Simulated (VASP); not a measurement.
# LuPd (Pm-3m) in VASP: notebook, part 3 of 3

VASP 6.6.1. Earlier steps stand in the parts before.

## (4) Single point, LDA

This run uses another cell than the first one, of 14.93 Å³/atom.

Contents of INCAR:

```
SYSTEM = LuPd
PREC = Accurate
ENCUT = 520
EDIFF = 1E-6
ISMEAR = -1
SIGMA = 0.05
LREAL = .False.
LASPH = .True.
NELM = 80
ALGO = Normal
ISIF = 2
LWAVE = .False.
LCHARG = .False.
GGA = CA
NBANDS = 24
```

Contents of KPOINTS:

```
regular mesh
0
Gamma
  11 11 11
  0 0 0
```

Contents of POSCAR:

```
LuPd
1.0
    3.1027334123      0.0000000000      0.0000000000
    0.0000000000      3.1027334123      0.0000000000
    0.0000000000      0.0000000000      3.1027334123
Lu Pd
1 1
Direct
    0.0000000000      0.0000000000      0.0000000000
    0.5000000000      0.5000000000      0.5000000000
```

Potentials or basis: VASP PAW PBE potentials, release 64 (Lu, Pd).

Launch:

```console
$ cat potpaw_PBE.64/Lu/POTCAR potpaw_PBE.64/Pd/POTCAR > POTCAR
$ mpirun -np 1 vasp_std > vasp.out
```

OUTCAR:

```text
SYSTEM = LuPd
   PREC = Accurate
   ENCUT = 520
   EDIFF = 1E-6
   ISMEAR = -1
   LREAL = .False.
   LASPH = .True.
   NELM = 80
   ISIF = 2
   GGA = CA

 ion  position               nearest neighbor table
   1  0.000  0.000  0.000-   2 2.69   2 2.69   2 2.69   2 2.69   2 2.69   2 2.69   2 2.69   2 2.69

   2  0.500  0.500  0.500-   1 2.69   1 2.69   1 2.69   1 2.69   1 2.69   1 2.69   1 2.69   1 2.69

  LATTYP: Found a simple cubic cell.
 ALAT       =     3.1027334123

  Lattice vectors:

 A1 = (   3.1027334123,   0.0000000000,   0.0000000000)
 A2 = (   0.0000000000,   3.1027334123,   0.0000000000)
 A3 = (   0.0000000000,   0.0000000000,   3.1027334123)

Analysis of symmetry for initial positions (statically):
=====================================================================
 Subroutine PRICEL returns:
 Original cell was already a primitive cell.

 Routine SETGRP: Setting up the symmetry group for a
 simple cubic supercell.

 Subroutine GETGRP returns: Found 48 space group operations
 (whereof 48 operations were pure point group operations)
 out of a pool of 48 trial point group operations.

The static configuration has the point symmetry O_h .

Analysis of symmetry for dynamics (positions and initial velocities):
=====================================================================
 Subroutine PRICEL returns:
 Original cell was already a primitive cell.

 Routine SETGRP: Setting up the symmetry group for a
 simple cubic supercell.

 Subroutine GETGRP returns: Found 48 space group operations
 (whereof 48 operations were pure point group operations)
 out of a pool of 48 trial point group operations.

The dynamic configuration has the point symmetry O_h .

 Subroutine INISYM returns: Found 48 space group operations
 (whereof 48 operations are pure point group operations),
 and found     1 'primitive' translations

----------------------------------------------------------------------------------------

                                     Primitive cell

  volume of cell :      29.8699

  direct lattice vectors                    reciprocal lattice vectors
     3.102733412  0.000000000  0.000000000     0.322296462  0.000000000  0.000000000
     0.000000000  3.102733412  0.000000000     0.000000000  0.322296462  0.000000000
     0.000000000  0.000000000  3.102733412     0.000000000  0.000000000  0.322296462

  length of vectors
     3.102733412  3.102733412  3.102733412     0.322296462  0.322296462  0.322296462

  position of ions in fractional coordinates (direct lattice)
     0.000000000  0.000000000  0.000000000
     0.500000000  0.500000000  0.500000000

  ion indices of the primitive-cell ions
   primitive index   ion index
                 1           1
                 2           2

----------------------------------------------------------------------------------------

 KPOINTS: regular mesh

Automatic generation of k-mesh.
 Grid dimensions read from file:
 generate k-points for:   11   11   11

 Generating k-lattice:

  Cartesian coordinates                     Fractional coordinates (reciprocal lattice)
     0.029299678  0.000000000  0.000000000     0.090909091  0.000000000  0.000000000
     0.000000000  0.029299678  0.000000000     0.000000000  0.090909091  0.000000000
     0.000000000  0.000000000  0.029299678     0.000000000  0.000000000  0.090909091

  Length of vectors
     0.029299678  0.029299678  0.029299678

  Shift w.r.t. Gamma in fractional coordinates (k-lattice)
     0.000000000  0.000000000  0.000000000

 Subroutine IBZKPT returns following result:
 ===========================================

 Found     56 irreducible k-points:

 Following reciprocal coordinates:
            Coordinates               Weight
  0.000000  0.000000  0.000000      1.000000
  0.090909  0.000000  0.000000      6.000000
  0.181818  0.000000  0.000000      6.000000
  0.272727  0.000000  0.000000      6.000000
  0.363636  0.000000  0.000000      6.000000
  0.454545  0.000000  0.000000      6.000000
[... 16 lines left out ...]
  0.181818  0.090909  0.090909     24.000000
  0.272727  0.090909  0.090909     24.000000
 [... further k-points ...]
   k-points           NKPTS =     56   k-points in BZ     NKDIM =     56   number of bands    NBANDS=     24
   number of dos      NEDOS =    301   number of ions     NIONS =      2
   total plane-waves  NPLWV =  13824
   dimension x,y,z NGX =    24 NGY =   24 NGZ =   24
   dimension x,y,z NGXF=    48 NGYF=   48 NGZF=   48
   ions per type =               1   1
   NGX,Y,Z   is equivalent  to a cutoff of  12.86, 12.86, 12.86 a.u.
   NGXF,Y,Z  is equivalent  to a cutoff of  25.72, 25.72, 25.72 a.u.
 SYSTEM =  LuPd
   PREC   = accura    normal or accurate (medium, high low for compatibility)
   ISTART =      0    job   : 0-new  1-cont  2-samecut
   ICHARG =      2    charge: 1-file 2-atom 10-const
   ISPIN  =      1    spin polarized calculation?
   LNONCOLLINEAR =      F non collinear calculations
   LSORBIT =      F    spin-orbit coupling
   LASPH  =      T    aspherical Exc in radial PAW
   ENCUT  =  520.0 eV  38.22 Ry    6.18 a.u.   5.77  5.77  5.77*2*pi/ulx,y,z
   NELM   =     80;   NELMIN=  2; NELMDL= -5     # of ELM steps
   EDIFF  = 0.1E-05   stopping-criterion for ELM
   LREAL  =      F    real-space projection
   EDIFFG = 0.1E-04   stopping-criterion for IOM
   NSW    =      0    number of steps for IOM
   IBRION =     -1    ionic relax: 0-MD 1-quasi-New 2-CG
   NFREE  =      0    steps in history (QN), initial steepest desc. (CG)
   ISIF   =      2    stress and relaxation
   ISYM   =      2    0-nonsym 1-usesym 2-fastsym
   POTIM  = 0.5000    time-step for ionic-motion
   TEBEG  =    0.0;   TEEND  =   0.0 temperature during run
   PSTRESS=    0.0 pullay stress
   NELECT =      35.0000    total number of electrons
   NUPDOWN=      -1.0000    fix difference up-down
   EMIN   =  10.00;   EMAX   =-10.00  energy-range for DOS
   EFERMI =   0.00;   METHOD = LEGACY
   ISMEAR =    -1;   SIGMA  =   0.05  broadening in eV -4-tet -1-fermi 0-gaus
   EFERMI_NEDOS =   21; number of points for ismear=-14 and -15
   IALGO  =     38    algorithm
   IMIX   =      4    mixing-type and parameters
     AMIX     =   0.40;   BMIX     =  1.00
     AMIX_MAG =   1.60;   BMIX_MAG =  1.00
  volume/ion in A,a.u.               =      14.93       100.79
  Fermi-wavevector in a.u.,A,eV,Ry     =   1.725916  3.261509 40.528856  2.978787
  Thomas-Fermi vector in A             =   2.801327
   LORBIT       =      0    0 simple, 1 ext, 2 COOP (PROOUT), +10 PAW based schemes
   GGA     = CA    functional components
   LHFCALC =     F    Hartree Fock is set to
   AEXX    =    0.0000 exact exchange contribution
   IVDW    =     0    specifies the selected vdW correction
   LEPSILON=     F    determine dielectric tensor
   LRPA    =     F    only Hartree local field effects (RPA)
 non-spin polarized calculation
  energy-cutoff  :      520.00
  volume of cell :       29.87
 maximum number of plane-waves:       816
 NGX is ok and might be reduce to    24
   NGX = 11   NGY = 11   NGZ = 11

 number of electron      35.0000010 magnetization

 Free energy of the ion-electron system (eV)
  ---------------------------------------------------
  ext. energy  EPLUGINS =         0.00000000
  ---------------------------------------------------
  free energy    TOTEN  =       -12.59220870 eV

  energy without entropy =      -12.58391343  energy(sigma->0) =      -12.58806107

 E-fermi :   8.6809     XC(G=0): -14.1655

 val. band max:        8.6370489531   @ k =   0.4545   0.0909   0.0909
 cond. band min:       8.6820469415   @ k =   0.4545   0.3636   0.2727
 fundamental gap:      0.0449979884
 Fermi energy:         8.6809017992

 k-point     1 :       0.0000    0.0000    0.0000
  band No.  band energies     occupation
      1     -47.0711      2.00000
      2     -17.7560      2.00000
      3     -17.7560      2.00000
      4     -17.7560      2.00000
      5       0.0348      2.00000
      6       1.8656      2.00000
[... 16 lines left out ...]
     23      17.7723      0.00000
     24      17.7723      0.00000
[... 598 lines left out ...]
      2     -18.2580      2.00000
      3     -17.7957      2.00000
      4     -17.7923      2.00000
      5       1.9940      2.00000
      6       2.3968      2.00000
[... 16 lines left out ...]
     23      16.8961      0.00000
     24      21.6451      0.00000

 [... further k-points ...]

------------------------ aborting loop because EDIFF is reached ----------------------------------------

  FORCE on cell =-STRESS in cart. coord.  units (eV):
  Direction    XX          YY          ZZ          XY          YZ          ZX
  --------------------------------------------------------------------------------------
  -------------------------------------------------------------------------------------
  Total        8.7599465      8.7599465      8.7599465      0.0000000      0.0000000      0.0000000
  in kB      469.8710073    469.8710073    469.8710073      0.0000000      0.0000000      0.0000000
  external PRESSURE =     469.8710073 kB  Pullay stress =       0.0000000 kB

 VOLUME and BASIS-vectors are now :
 -----------------------------------------------------------------------------
  energy-cutoff  :      520.00
  volume of cell :       29.87
      direct lattice vectors                 reciprocal lattice vectors
     3.102733412  0.000000000  0.000000000     0.322296462  0.000000000  0.000000000
     0.000000000  3.102733412  0.000000000     0.000000000  0.322296462  0.000000000
     0.000000000  0.000000000  3.102733412     0.000000000  0.000000000  0.322296462

 POSITION                                       TOTAL-FORCE (eV/Angst)
 -----------------------------------------------------------------------------------
      0.00000      0.00000      0.00000         0.000000      0.000000      0.000000
      1.55137      1.55137      1.55137         0.000000      0.000000      0.000000
 -----------------------------------------------------------------------------------
    total drift:                                0.000000      0.000000     -0.000000

  FREE ENERGIE OF THE ION-ELECTRON SYSTEM (eV)
  ---------------------------------------------------
  free  energy   TOTEN  =       -12.5922087043 eV

  energy  without entropy=      -12.5839134310  energy(sigma->0) =      -12.58806107
```

stdout:

```text
POSCAR found type information on POSCAR LuPd
 POSCAR found :  2 types and       2 ions
 scaLAPACK will be used
 -----------------------------------------------------------------------------
|                                                                             |
|                                                                             |
|     You enforced a specific xc type in the INCAR file but a different       |
|     I HOPE YOU KNOW WHAT YOU ARE DOING!                                     |
|                                                                             |
 -----------------------------------------------------------------------------

 LDA part: xc-table for (Slater(with rela. corr.)+CA(PZ))
 , standard interpolation
 POSCAR, INCAR and KPOINTS ok, starting setup
 FFT: planning ... GRIDC
 FFT: planning ... GRID_SOFT
 FFT: planning ... GRID
 WAVECAR not read
 entering main loop
```

It took 21 s on 1 thread of Intel Xeon Platinum 8259CL at 2.50GHz (Skylake/Cascade Lake), shared host; peak memory 0.17 GiB.

Results:

```yaml
Free_energy: -12.5922 eV
Pressure: 47.0 GPa
Band_gap_on_the_k_mesh: zero (an odd number of electrons rules out a gap without spin polarisation)
```

Levels at points of the mesh, in eV from the Fermi level:
```csv
k point,band 15,band 16,band 17,band 18,band 19,band 20
"(0.00, 0.00, 0.00)",-4.12,-4.12,-4.12,1.63,1.63,7.19
```

Caveat: the cell stands under pressure; the PAW data sets were made with another functional, which shifts forces and pressure a little; spin-orbit coupling is left out, which moves the levels of the heavy elements.

## (5) Single point, LDA (14.93 Å³/atom)

This run uses another cell than the first one, of 14.93 Å³/atom.

Contents of INCAR:

```
PREC = Accurate
ENCUT = 520
EDIFF = 1E-6
ISMEAR = -1
SIGMA = 0.05
LREAL = False
LASPH = True
NELM = 60
ALGO = Normal
ISIF = 2
LWAVE = False
LCHARG = True
GGA = CA
LELF = True
LVHAR = True
NBANDS = 24
```

Contents of KPOINTS:

```
regular mesh
0
Gamma
  11 11 11
```

POSCAR is that of step 4.

Launch:

```console
$ cat potpaw_PBE.64/Lu/POTCAR potpaw_PBE.64/Pd/POTCAR > POTCAR
$ mpirun -np 1 vasp_std > vasp.out
```

It took 23 s on 1 thread of Intel Xeon Platinum 8259CL at 2.50GHz (Skylake/Cascade Lake), shared host; peak memory 0.17 GiB.

The run converged. Its results:

```
Free energy            : -12.5922 eV
Pressure               : 47.0 GPa
Band gap on the k mesh : zero (an odd number of electrons rules out a gap without spin polarisation)
```

Levels at points of the mesh, in eV from the Fermi level:
| k point | band 14 | band 15 | band 16 | band 17 | band 18 | band 19 | band 20 | band 21 |
| --- | --- | --- | --- | --- | --- | --- | --- | --- |
| (0.00, 0.00, 0.00) | -4.84 | -4.12 | -4.12 | -4.12 | 1.63 | 1.63 | 7.19 | 7.19 |

Caveat: the cell stands under pressure; the PAW data sets were made with another functional, which shifts forces and pressure a little; spin-orbit coupling is left out, which moves the levels of the heavy elements.

The gap in the log of VASP goes by the Fermi energy; the results here count the filled bands.